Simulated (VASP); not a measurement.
# Ag: convergence, self-consistent run

Ag, I4/mmm (no. 139), 1 atom in the cell. LDA, spin-orbit coupling; PAW potentials Ag (LDA set). VASP 6.6.1.

Wanted: stress within 0.05 GPa.

What the run is for: stress; Accuracy asked: tight.

POSCAR:
```
Ag
1.0
    0.0000000000      2.0427500000      2.0223225000
    2.0427500000      0.0000000000      2.0223225000
    2.0427500000      2.0427500000      0.0000000000
Ag
1
Direct
    0.0000000000      0.0000000000      0.0000000000
```

The series start from Plane-wave cutoff (eV): 320; Smearing width (eV): 0.1; k-point mesh: 15 × 15 × 15; Electronic threshold (eV): 1e-6; Bands in all (NBANDS): 29; Delay and inner steps: defaults. Each series keeps the choices made before it, and each single choice may use up half of a tolerance.

## Plane-wave cutoff (eV)

| Plane-wave cutoff (eV) | Stress, largest deviation (GPa) | SCF iterations | Time (s) |
|---|---|---|---|
| 250 | 3.492 | 12 | 46 |
| 290 | 0.059 | 12 | 48 |
| 320 | 0.598 | 12 | 98 |
| 380 | 0.598 | 12 | 104 |
| 450 | 0.101 | 12 | 136 |
| 560 (reference) | 0.000 | 12 | 191 |

Chosen: 560; the next looser run is off by more than half of the tolerance, so convergence isn't shown beyond this value.

## Smearing width (eV)

| Smearing width (eV) | Stress, largest deviation (GPa) | SCF iterations | Time (s) |
|---|---|---|---|
| 0.4 | 0.276 | 12 | 201 |
| 0.3 | 0.208 | 12 | 214 |
| 0.2 | 0.118 | 12 | 208 |
| 0.15 | 0.082 | 12 | 206 |
| 0.1 | 0.044 | 12 | 191 |
| 0.05 (reference) | 0.000 | 12 | 217 |

Chosen: 0.05; the next looser run is off by more than half of the tolerance, so convergence isn't shown beyond this value.

These runs use the 15 × 15 × 15 mesh.

## k-point mesh

| k-point mesh | Stress, largest deviation (GPa) | SCF iterations | Time (s) |
|---|---|---|---|
| 5 × 5 × 5 | 3.053 | 12 | 16 |
| 6 × 6 × 6 | 2.054 | 12 | 22 |
| 8 × 8 × 8 | 0.959 | 12 | 44 |
| 10 × 10 × 10 | 0.574 | 12 | 67 |
| 13 × 13 × 13 | 0.793 | 12 | 130 |
| 15 × 15 × 15 | 0.438 | 12 | 217 |
| 18 × 18 × 18 | 0.078 | 12 | 333 |
| 22 × 22 × 22 (reference) | 0.000 | 12 | 598 |

Chosen: 22 × 22 × 22; the next looser run is off by more than half of the tolerance, so convergence isn't shown beyond this value.

## Electronic threshold (eV)

| Electronic threshold (eV) | Stress, largest deviation (GPa) | SCF iterations | Time (s) |
|---|---|---|---|
| 0.001 | 0.191 | 9 | 427 |
| 0.0001 | 0.246 | 9 | 443 |
| 1e-5 | 0.251 | 9 | 466 |
| 1e-6 | 0.001 | 12 | 598 |
| 1e-7 | 0.000 | 12 | 611 |
| 1e-8 (reference) | 0.000 | 12 | 624 |

Chosen: 1e-6, the loosest value from which every tighter one stays within half of the tolerance.

## Bands in all (NBANDS)

| Bands in all (NBANDS) | Stress, largest deviation (GPa) | SCF iterations | Time (s) |
|---|---|---|---|
| 13 | 0.008 | 11 | 223 |
| 15 | 0.185 | 9 | 248 |
| 19 | 0.004 | 11 | 346 |
| 23 | 0.004 | 11 | 481 |
| 29 | 0.002 | 12 | 598 |
| 47 (reference) | 0.000 | 12 | 1079 |

Chosen: 19.

## Delay and inner steps

| Delay and inner steps | Stress, largest deviation (GPa) | SCF iterations | Time (s) |
|---|---|---|---|
| defaults | 0.000 | 11 | 346 |
| NELMDL=-2 | 0.144 | 8 | 291 |
| NELMDL=-8 | 0.000 | 14 | 428 |
| NELMDL=-12 | 0.000 | 18 | 502 |
| NRMM=2 | 0.000 | 11 | 366 |
| NRMM=6 | 0.000 | 11 | 472 |
| WEIMIN=0.001 | 0.000 | 11 | 354 |

Chosen: defaults; no other choice that stays within half of the tolerance saves 30 % of the time.

## All choices together

| Input | Stress, largest deviation (GPa) | Time (s) |
|---|---|---|
| the program's defaults (naive) | 3.749 | 2.2 |
| chosen settings | 0.002 | 346 |
| reference settings throughout | 0.000 | 1139 |

The chosen settings stay within the tolerance of the reference run, but the reference itself isn't shown to be converged in: Plane-wave cutoff (eV), Smearing width (eV), k-point mesh.

Values of the reference run: Stress: -6.417, 0, 0, 0, -6.417, 0, 0, 0, -6.076 GPa.

## The input

INCAR:
```
GGA = CA
LSORBIT = T
MAGMOM = 0 0 0
LORBIT = 11
ISMEAR = 1
SIGMA = 0.05
LWAVE = F
LCHARG = F
ISIF = 2
PREC = Accurate
LASPH = T
LREAL = F
ALGO = Normal
EDIFF = 1E-6
NELM = 200
GGA_COMPAT = F
ENCUT = 560
LMAXMIX = 4
NBANDS = 19
```

KPOINTS:
```
Automatic mesh
0
Gamma
  22 22 22
  0 0 0
```

Commands:
```
cat potpaw_LDA.64/Ag/POTCAR > POTCAR
mpirun -np 1 vasp_ncl > vasp.out
```

The chosen input took VASP 6.6.1 346 s on 1 core (Intel Xeon Platinum 8488C (Sapphire Rapids)), a shared host.

## An input that fails: spin-orbit coupling in the collinear program

What the run shows: ERROR: Noncollinear calculations require that VASP is compiled without the flag -DNGXhalf and-DNGZhalf. You probably tried to run a noncollinear calculation (LNONCOLLINEAR=T) with the executable vasp_std. Use vasp_ncl ….

Changes against the starting input:
```
- NELM = 200
+ NELM = 66
- vasp_ncl
+ vasp_std
```
